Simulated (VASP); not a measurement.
# TiBeB (P-6m2) in VASP: notebook

The runs below take TiBeB through single point, relaxation of cell and atoms, with r2SCAN.

Everything below comes from runs of VASP 6.6.1. Logs are shortened: lines on timing, memory, paths and dates and some standing lists are left out, and cuts for length are marked.

## (1) The cell of the first run

Symmetry: P-6m2, No. 187, hexagonal system. The conventional cell has a = 3.268 Å, b = 3.268 Å, c = 3.150 Å, α = 90.00°, β = 90.00°, γ = 120.00°. Ti (site symmetry -6m2) has 6 Be at 2.46 Å and 6 B at 2.46 Å and 8 Ti at 3.15 to 3.27 Å within 3.3 Å. Within 2.5 Å of Be (site symmetry -6m2) lie 3 B at 1.89 Å and 6 Ti at 2.46 Å. Within 2.5 Å of B (site symmetry -6m2) lie 3 Be at 1.89 Å and 6 Ti at 2.46 Å.

## (2) Single point, r2SCAN

File POSCAR:

```
TiBeB
1.0
    3.2680476704      0.0000000000      0.0000000000
   -1.6340238352      2.8302123034      0.0000000000
    0.0000000000      0.0000000000      3.1498301923
Ti Be B
1 1 1
Direct
    0.3333333333      0.6666666667      0.0000000000
    0.6666666667      0.3333333333      0.5000000000
    0.0000000000      0.0000000000      0.5000000000
```

File INCAR.step1:

```
SYSTEM = TiBeB
ALGO = Normal ; EDIFF = 1E-4
ENCUT = 520 ; GGA = PE
ISMEAR = 0 ; LASPH = .TRUE.
LCHARG = .FALSE. ; LREAL = .FALSE.
LWAVE = .TRUE. ; NBANDS = 16
NELM = 60 ; PREC = Accurate
SIGMA = 0.05
```

File INCAR.step2:

```
SYSTEM = TiBeB
ALGO = Normal ; EDIFF = 1E-6
ENCUT = 520 ; ISIF = 2
ISMEAR = 0 ; ISTART = 1
LASPH = .TRUE. ; LCHARG = .TRUE.
LELF = .TRUE. ; LMIXTAU = .TRUE.
LREAL = .FALSE. ; LVHAR = .TRUE.
LWAVE = .FALSE. ; METAGGA = R2SCAN
NBANDS = 16 ; NELM = 60
PREC = Accurate ; SIGMA = 0.05
```

File KPOINTS:

```
k-points
0
G
  8 8 7
  0 0 0
```

Potentials or basis: VASP PAW PBE potentials, release 64 (Ti_sv, Be, B).

Command:

```sh
> cat potpaw_PBE.64/Ti_sv/POTCAR potpaw_PBE.64/Be/POTCAR potpaw_PBE.64/B/POTCAR > POTCAR
> cp INCAR.step1 INCAR
> mpirun -np 1 vasp_std > vasp.out
> cp INCAR.step2 INCAR
> mpirun -np 1 vasp_std > vasp.out
```

OUTCAR:

```text
SYSTEM = TiBeB
   EDIFF = 1E-6
   ENCUT = 520
   ISIF = 2
   ISMEAR = 0
   ISTART = 1
   LASPH = .TRUE.
   LREAL = .FALSE.
   METAGGA = R2SCAN
   NELM = 60
   PREC = Accurate

 ion  position               nearest neighbor table
   1  0.333  0.667  0.000-   3 2.46   3 2.46   2 2.46   2 2.46   2 2.46   2 2.46   3 2.46   3 2.46
                             3 2.46   3 2.46   2 2.46   2 2.46
   2  0.667  0.333  0.500-   3 1.89   3 1.89   3 1.89   1 2.46   1 2.46   1 2.46   1 2.46   1 2.46
                             1 2.46
   3  0.000  0.000  0.500-   2 1.89   2 1.89   2 1.89   1 2.46   1 2.46   1 2.46   1 2.46   1 2.46
                             1 2.46

  LATTYP: Found a hexagonal cell.
 ALAT       =     3.2680476704
 C/A-ratio  =     0.9638262688

  Lattice vectors:

 A1 = (   3.2680476704,   0.0000000000,   0.0000000000)
 A2 = (  -1.6340238352,   2.8302123034,   0.0000000000)
 A3 = (   0.0000000000,   0.0000000000,   3.1498301923)

Analysis of symmetry for initial positions (statically):
=====================================================================
 Subroutine PRICEL returns:
 Original cell was already a primitive cell.

 Routine SETGRP: Setting up the symmetry group for a
 hexagonal supercell.

 Subroutine GETGRP returns: Found 12 space group operations
 (whereof 12 operations were pure point group operations)
 out of a pool of 24 trial point group operations.

The static configuration has the point symmetry D_3h.

Analysis of symmetry for dynamics (positions and initial velocities):
=====================================================================
 Subroutine PRICEL returns:
 Original cell was already a primitive cell.

 Routine SETGRP: Setting up the symmetry group for a
 hexagonal supercell.

 Subroutine GETGRP returns: Found 12 space group operations
 (whereof 12 operations were pure point group operations)
 out of a pool of 24 trial point group operations.

The dynamic configuration has the point symmetry D_3h.

 Subroutine INISYM returns: Found 12 space group operations
 (whereof 12 operations are pure point group operations),
 and found     1 'primitive' translations

----------------------------------------------------------------------------------------

                                     Primitive cell

  volume of cell :      29.1336

  direct lattice vectors                    reciprocal lattice vectors
     3.268047670  0.000000000  0.000000000     0.305993088  0.176665192  0.000000000
    -1.634023835  2.830212303  0.000000000     0.000000000  0.353330384  0.000000000
     0.000000000  0.000000000  3.149830192     0.000000000  0.000000000  0.317477432

  length of vectors
     3.268047670  3.268047670  3.149830192     0.353330384  0.353330384  0.317477432

  position of ions in fractional coordinates (direct lattice)
     0.333333333  0.666666667  0.000000000
     0.666666667  0.333333333  0.500000000
     0.000000000  0.000000000  0.500000000

  ion indices of the primitive-cell ions
   primitive index   ion index
                 1           1
                 2           2
                 3           3

----------------------------------------------------------------------------------------

 KPOINTS: k-points

Automatic generation of k-mesh.
 Grid dimensions read from file:
 generate k-points for:    8    8    7

 Generating k-lattice:

  Cartesian coordinates                     Fractional coordinates (reciprocal lattice)
     0.038249136  0.022083149  0.000000000     0.125000000 -0.000000000  0.000000000
     0.000000000  0.044166298  0.000000000     0.000000000  0.125000000  0.000000000
     0.000000000  0.000000000  0.045353919     0.000000000  0.000000000  0.142857143

  Length of vectors
     0.044166298  0.044166298  0.045353919

  Shift w.r.t. Gamma in fractional coordinates (k-lattice)
     0.000000000  0.000000000  0.000000000

 Subroutine IBZKPT returns following result:
 ===========================================

 Found     40 irreducible k-points:

 Following reciprocal coordinates:
            Coordinates               Weight
  0.000000  0.000000  0.000000      1.000000
  0.125000  0.000000  0.000000      6.000000
  0.250000  0.000000  0.000000      6.000000
  0.375000  0.000000  0.000000      6.000000
  0.500000  0.000000  0.000000      3.000000
  0.125000  0.125000  0.000000      6.000000
[... 16 lines left out ...]
  0.250000  0.000000  0.285714     12.000000
  0.375000  0.000000  0.285714     12.000000
 [... further k-points ...]
   k-points           NKPTS =     40   k-points in BZ     NKDIM =     40   number of bands    NBANDS=     16
   number of dos      NEDOS =    301   number of ions     NIONS =      3
   total plane-waves  NPLWV =  13824
   dimension x,y,z NGX =    24 NGY =   24 NGZ =   24
   dimension x,y,z NGXF=    48 NGYF=   48 NGZF=   48
   ions per type =               1   1   1
   NGX,Y,Z   is equivalent  to a cutoff of  12.21, 12.21, 12.67 a.u.
   NGXF,Y,Z  is equivalent  to a cutoff of  24.42, 24.42, 25.33 a.u.
 SYSTEM =  TiBeB
   PREC   = accura    normal or accurate (medium, high low for compatibility)
   ISTART =      1    job   : 0-new  1-cont  2-samecut
   ICHARG =      0    charge: 1-file 2-atom 10-const
   ISPIN  =      1    spin polarized calculation?
   LNONCOLLINEAR =      F non collinear calculations
   LSORBIT =      F    spin-orbit coupling
   LASPH  =      T    aspherical Exc in radial PAW
   ENCUT  =  520.0 eV  38.22 Ry    6.18 a.u.   6.08  6.08  5.86*2*pi/ulx,y,z
   NELM   =     60;   NELMIN=  2; NELMDL=  0     # of ELM steps
   EDIFF  = 0.1E-05   stopping-criterion for ELM
   LREAL  =      F    real-space projection
   EDIFFG = 0.1E-04   stopping-criterion for IOM
   NSW    =      0    number of steps for IOM
   IBRION =     -1    ionic relax: 0-MD 1-quasi-New 2-CG
   NFREE  =      0    steps in history (QN), initial steepest desc. (CG)
   ISIF   =      2    stress and relaxation
   ISYM   =      2    0-nonsym 1-usesym 2-fastsym
   POTIM  = 0.5000    time-step for ionic-motion
   TEBEG  =    0.0;   TEEND  =   0.0 temperature during run
   PSTRESS=    0.0 pullay stress
   NELECT =      17.0000    total number of electrons
   NUPDOWN=      -1.0000    fix difference up-down
   EMIN   =  10.00;   EMAX   =-10.00  energy-range for DOS
   EFERMI =   0.00;   METHOD = LEGACY
   ISMEAR =     0;   SIGMA  =   0.05  broadening in eV -4-tet -1-fermi 0-gaus
   EFERMI_NEDOS =   21; number of points for ismear=-14 and -15
   IALGO  =     38    algorithm
   IMIX   =      4    mixing-type and parameters
     AMIX     =   0.40;   BMIX     =  1.00
     AMIX_MAG =   1.60;   BMIX_MAG =  1.00
  volume/ion in A,a.u.               =       9.71        65.53
  Fermi-wavevector in a.u.,A,eV,Ry     =   1.368022  2.585186 25.463074  1.871483
  Thomas-Fermi vector in A             =   2.494023
   LORBIT       =      0    0 simple, 1 ext, 2 COOP (PROOUT), +10 PAW based schemes
   METAGGA = R2SCAN    functional components
   LHFCALC =     F    Hartree Fock is set to
   AEXX    =    0.0000 exact exchange contribution
   IVDW    =     0    specifies the selected vdW correction
   LEPSILON=     F    determine dielectric tensor
   LRPA    =     F    only Hartree local field effects (RPA)
 non-spin polarized calculation
 Gauss-broadening in eV      SIGMA  =   0.05
  energy-cutoff  :      520.00
  volume of cell :       29.13
 maximum number of plane-waves:       804
   NGX = 13   NGY = 13   NGZ = 11

 number of electron      16.9999992 magnetization

 Free energy of the ion-electron system (eV)
  ---------------------------------------------------
  ext. energy  EPLUGINS =         0.00000000
  ---------------------------------------------------
  free energy    TOTEN  =       -26.38126723 eV

  energy without entropy =      -26.38002569  energy(sigma->0) =      -26.38064646

 E-fermi :   7.6892     XC(G=0): -12.7851

 val. band max:        7.6340063601   @ k =   0.2500   0.0000   0.4286
 cond. band min:       7.7243038586   @ k =   0.3750   0.1250   0.1429
 fundamental gap:      0.0902974985
 Fermi energy:         7.6891501728

 k-point     1 :       0.0000    0.0000    0.0000
  band No.  band energies     occupation
      1     -50.9476      2.00000
      2     -26.0942      2.00000
      3     -26.0567      2.00000
      4     -26.0567      2.00000
      5      -3.0378      2.00000
      6       6.5920      2.00000
[... 8 lines left out ...]
     15      15.5300      0.00000
     16      15.5300      0.00000

 k-point     2 :       0.1250    0.0000    0.0000
  band No.  band energies     occupation
      1     -50.9444      2.00000
      2     -26.0899      2.00000
      3     -26.0865      2.00000
      4     -26.0638      2.00000
      5      -2.7741      2.00000
      6       5.9805      2.00000
[... 8 lines left out ...]
     15      16.8056      0.00000
     16      16.9552      0.00000

 k-point     3 :       0.2500    0.0000    0.0000
  band No.  band energies     occupation
      1     -50.9367      2.00000
      2     -26.1575      2.00000
      3     -26.0808      2.00000
      4     -26.0796      2.00000
      5      -2.0213      2.00000
      6       4.5431      2.00000
[... 8 lines left out ...]
     15      18.3626      0.00000
     16      18.4147      0.00000

 k-point     4 :       0.3750    0.0000    0.0000
  band No.  band energies     occupation
      1     -50.9290      2.00000
      2     -26.2277      2.00000
      3     -26.0977      2.00000
      4     -26.0692      2.00000
      5      -0.9115      2.00000
      6       2.8927      2.00000
[... 8 lines left out ...]
     15      17.5031      0.00000
     16      18.5690      0.00000
[... 324 lines left out ...]
 k-point    22 :       0.1250    0.0000    0.2857
  band No.  band energies     occupation
      1     -50.9336      2.00000
      2     -26.2162      2.00000
      3     -26.0730      2.00000
      4     -26.0509      2.00000
      5      -1.6646      2.00000
      6       4.1926      2.00000
[... 8 lines left out ...]
     15      17.7229      0.00000
     16      18.5478      0.00000

 k-point    23 :       0.2500    0.0000    0.2857
  band No.  band energies     occupation
      1     -50.9259      2.00000
      2     -26.2035      2.00000
      3     -26.1418      2.00000
      4     -26.0670      2.00000
      5      -1.0516      2.00000
      6       4.5256      2.00000
[... 8 lines left out ...]
     15      17.3583      0.00000
     16      19.9599      0.00000

 k-point    24 :       0.3750    0.0000    0.2857
  band No.  band energies     occupation
      1     -50.9183      2.00000
      2     -26.2105      2.00000
      3     -26.1902      2.00000
      4     -26.0831      2.00000
      5      -0.1880      2.00000
      6       3.3583      2.00000
[... 8 lines left out ...]
     15      17.3948      0.00000
     16      21.3257      0.00000

 [... further k-points ...]
[... 5 lines left out ...]
  --------------------------------------------------------------------------------------
  -------------------------------------------------------------------------------------
  Total        0.0995539      0.0995539      0.1197467      0.0000000      0.0000000     -0.0000000
  in kB        5.4748790      5.4748790      6.5853635      0.0000000      0.0000000     -0.0000000
  external PRESSURE =       5.8450405 kB  Pullay stress =       0.0000000 kB

 VOLUME and BASIS-vectors are now :
 -----------------------------------------------------------------------------
  energy-cutoff  :      520.00
  volume of cell :       29.13
      direct lattice vectors                 reciprocal lattice vectors
     3.268047670  0.000000000  0.000000000     0.305993088  0.176665192  0.000000000
    -1.634023835  2.830212303  0.000000000     0.000000000  0.353330384  0.000000000
     0.000000000  0.000000000  3.149830192     0.000000000  0.000000000  0.317477432

 POSITION                                       TOTAL-FORCE (eV/Angst)
 -----------------------------------------------------------------------------------
     -0.00000      1.88681      0.00000        -0.000000      0.000000      0.000000
      1.63402      0.94340      1.57492         0.000000     -0.000000      0.000000
      0.00000      0.00000      1.57492         0.000000      0.000000      0.000000
 -----------------------------------------------------------------------------------
    total drift:                                0.000000     -0.000000     -0.000000

  FREE ENERGIE OF THE ION-ELECTRON SYSTEM (eV)
  ---------------------------------------------------
  free  energy   TOTEN  =       -26.3812672331 eV

  energy  without entropy=      -26.3800256918  energy(sigma->0) =      -26.38064646
```

It took 50 s on 1 thread of Intel Xeon 8259CL, shared host; peak memory 0.16 GiB.

What came out:

- Free energy: -26.3813 eV
- Pressure: 0.6 GPa
- Band gap on the k mesh: zero (an odd number of electrons rules out a gap without spin polarisation)

Stress tensor (GPa, compression positive):
```
0.55 0.00 0.00
0.00 0.55 0.00
0.00 0.00 0.66
```

Caveat: the PAW data sets were made with another functional, which shifts forces and pressure a little.

## (3) Relaxation of cell and atoms, r2SCAN

This run uses another cell than the first one, of 9.75 Å³/atom.

File POSCAR:

```
TiBeB
1.0
    3.2782370000      0.0000000000      0.0000000000
   -1.6391185000      2.8390365216      0.0000000000
    0.0000000000      0.0000000000      3.1429130000
Ti Be B
1 1 1
Direct
    0.3333330000      0.6666670000      0.0000000000
    0.6666670000      0.3333330000      0.5000000000
    0.0000000000      0.0000000000      0.5000000000
```

File INCAR.step1:

```
SYSTEM = TiBeB
ALGO = Normal
EDIFF = 1E-4
ENCUT = 600
GGA = PE
ISMEAR = 0
LASPH = .True.
LCHARG = .False.
LREAL = .False.
LWAVE = .True.
NELM = 80
PREC = Accurate
SIGMA = 0.05
```

File INCAR.step2:

```
SYSTEM = TiBeB
ALGO = Normal
EDIFF = 1E-6
EDIFFG = -0.01
ENCUT = 600
IBRION = 2
ISIF = 3
ISMEAR = 0
ISTART = 1
LASPH = .True.
LCHARG = .False.
LMIXTAU = .True.
LREAL = .False.
LWAVE = .False.
METAGGA = R2SCAN
NELM = 80
NSW = 80
PREC = Accurate
SIGMA = 0.05
```

File KPOINTS:

```
k-points
0
Gamma
  8 8 7
  0 0 0
```

Potentials or basis: VASP PAW PBE potentials, release 64 (Ti_sv, Be, B).

Command:

```sh
> cat potpaw_PBE.64/Ti_sv/POTCAR potpaw_PBE.64/Be/POTCAR potpaw_PBE.64/B/POTCAR > POTCAR
> cp INCAR.step1 INCAR
> mpirun -np 1 vasp_std > vasp.out
> cp INCAR.step2 INCAR
> mpirun -np 1 vasp_std > vasp.out
```

OUTCAR:

```text
SYSTEM = TiBeB
   EDIFF = 1E-6
   EDIFFG = -0.01
   ENCUT = 600
   IBRION = 2
   ISIF = 3
   ISMEAR = 0
   ISTART = 1
   LASPH = .True.
   LREAL = .False.
   METAGGA = R2SCAN
   NELM = 80
   NSW = 80
   PREC = Accurate

 ion  position               nearest neighbor table
   1  0.333  0.667  0.000-   2 2.46   2 2.46   3 2.46   3 2.46   2 2.46   2 2.46   3 2.46   3 2.46
                             3 2.46   3 2.46   2 2.46   2 2.46
   2  0.667  0.333  0.500-   3 1.89   3 1.89   3 1.89   1 2.46   1 2.46   1 2.46   1 2.46   1 2.46
                             1 2.46
   3  0.000  0.000  0.500-   2 1.89   2 1.89   2 1.89   1 2.46   1 2.46   1 2.46   1 2.46   1 2.46
                             1 2.46

  LATTYP: Found a hexagonal cell.
 ALAT       =     3.2782370000
 C/A-ratio  =     0.9587204952

  Lattice vectors:

 A1 = (   3.2782370000,   0.0000000000,   0.0000000000)
 A2 = (  -1.6391185000,   2.8390365216,   0.0000000000)
[... 344 lines left out ...]

 k-point     1 :       0.0000    0.0000    0.0000
  band No.  band energies     occupation
      1     -50.9858      2.00000
      2     -26.1336      2.00000
      3     -26.0957      2.00000
      4     -26.0957      2.00000
      5      -3.0540      2.00000
      6       6.5717      2.00000
      7       6.5717      2.00000
      8       7.0839      2.00000
      9       8.7717      0.00000
     10      10.3689      0.00000
     11      10.3689      0.00000
     12      13.0057      0.00000
[... 331 lines left out ...]
 k-point    24 :       0.3750   -0.0000    0.2857
  band No.  band energies     occupation
      1     -50.9568      2.00000
      2     -26.2480      2.00000
      3     -26.2279      2.00000
      4     -26.1219      2.00000
      5      -0.2100      2.00000
      6       3.3364      2.00000
      7       5.6453      2.00000
      8       5.8443      2.00000
      9       7.1370      2.00000
     10      10.3851      0.00000
     11      10.9410      0.00000
     12      12.3975      0.00000

 [... further k-points ...]
[... 5 lines left out ...]
  --------------------------------------------------------------------------------------
  -------------------------------------------------------------------------------------
  Total        0.0028972      0.0028972     -0.0054114      0.0000000      0.0000000      0.0000000
  in kB        0.1588491      0.1588491     -0.2966948      0.0000000      0.0000000      0.0000000
  external PRESSURE =       0.0070011 kB  Pullay stress =       0.0000000 kB
[... 18 lines left out ...]
  FREE ENERGIE OF THE ION-ELECTRON SYSTEM (eV)
  ---------------------------------------------------
  free  energy   TOTEN  =       -26.3826294407 eV

  energy  without entropy=      -26.3813642117  energy(sigma->0) =      -26.38199683

 reached required accuracy - stopping structural energy minimisation
```

OSZICAR.step1:

```text
N       E                     dE             d eps       ncg     rms          rms(c)
DAV:   1     0.124910129656E+03    0.12491E+03   -0.96197E+03   960   0.170E+03
DAV:   2    -0.126877896480E+02   -0.13760E+03   -0.13421E+03   968   0.413E+02
DAV:   3    -0.252346288872E+02   -0.12547E+02   -0.12319E+02  1816   0.112E+02
DAV:   4    -0.256623253770E+02   -0.42770E+00   -0.42684E+00  1216   0.192E+01
DAV:   5    -0.256806503574E+02   -0.18325E-01   -0.18324E-01  1488   0.324E+00    0.146E+01
DAV:   6    -0.200566759255E+02    0.56240E+01   -0.30680E+01  1224   0.640E+01    0.449E+00
DAV:   7    -0.199708537891E+02    0.85822E-01   -0.38086E+00  1196   0.232E+01    0.286E+00
DAV:   8    -0.199433366957E+02    0.27517E-01   -0.28482E-01  1168   0.563E+00    0.109E+00
DAV:   9    -0.199518176042E+02   -0.84809E-02   -0.61835E-02  1360   0.215E+00    0.484E-01
DAV:  10    -0.199486972302E+02    0.31204E-02   -0.23285E-02  1252   0.182E+00    0.129E-01
DAV:  11    -0.199483259977E+02    0.37123E-03   -0.14940E-03  1212   0.446E-01    0.357E-02
DAV:  12    -0.199483182923E+02    0.77054E-05   -0.56161E-05   612   0.949E-02
   1 F= -.19948318E+02 E0= -.19947412E+02  d E =-.181302E-02
```

It took 4.3 min on 1 thread of Intel Xeon 8259CL, shared host; peak memory 0.18 GiB.

What came out:

```
Free energy                           : -26.3826 eV
Relaxed volume                        : 9.74 Å³/atom
Relaxed cell                          : a = 3.271 Å, b = 3.271 Å, c = 3.155 Å, α = 90.00°, β = 90.00°, γ = 120.00°
Space group after relaxing (to 0.1 Å) : P-6m2 (No. 187)
Energy gained by relaxing             : 0.2 meV/atom
Ionic steps                           : 5
Pressure after relaxing               : 0.0 GPa
Band gap on the k mesh                : zero (an odd number of electrons rules out a gap without spin polarisation)
```

Step by step:
```tsv
step	energy change (eV)	largest force (eV/Å)	pressure (GPa)	volume (Å³)
1	0.0000	0.0000	-0.28	29.25
2	-0.0006	0.0000	0.23	29.18
3	-0.0006	0.0000	0.28	29.18
4	-0.0007	0.0000	-0.09	29.24
5	-0.0007	0.0000	0.00	29.22
```

Final structure:
```yaml
crystal:
  lattice:
    - [3.27055, 0.00000, 0.00000]
    - [-1.63527, 2.83238, 0.00000]
    - [0.00000, 0.00000, 3.15456]
  atoms:
    - { symbol: Ti, position: [0.33333, 0.66667, 0.00000] }
    - { symbol: Be, position: [0.66667, 0.33333, 0.50000] }
    - { symbol: B, position: [0.00000, 0.00000, 0.50000] }
```

Caveat: the PAW data sets were made with another functional, which shifts forces and pressure a little.

The gap in the log of VASP goes by the Fermi energy; the results here count the filled bands.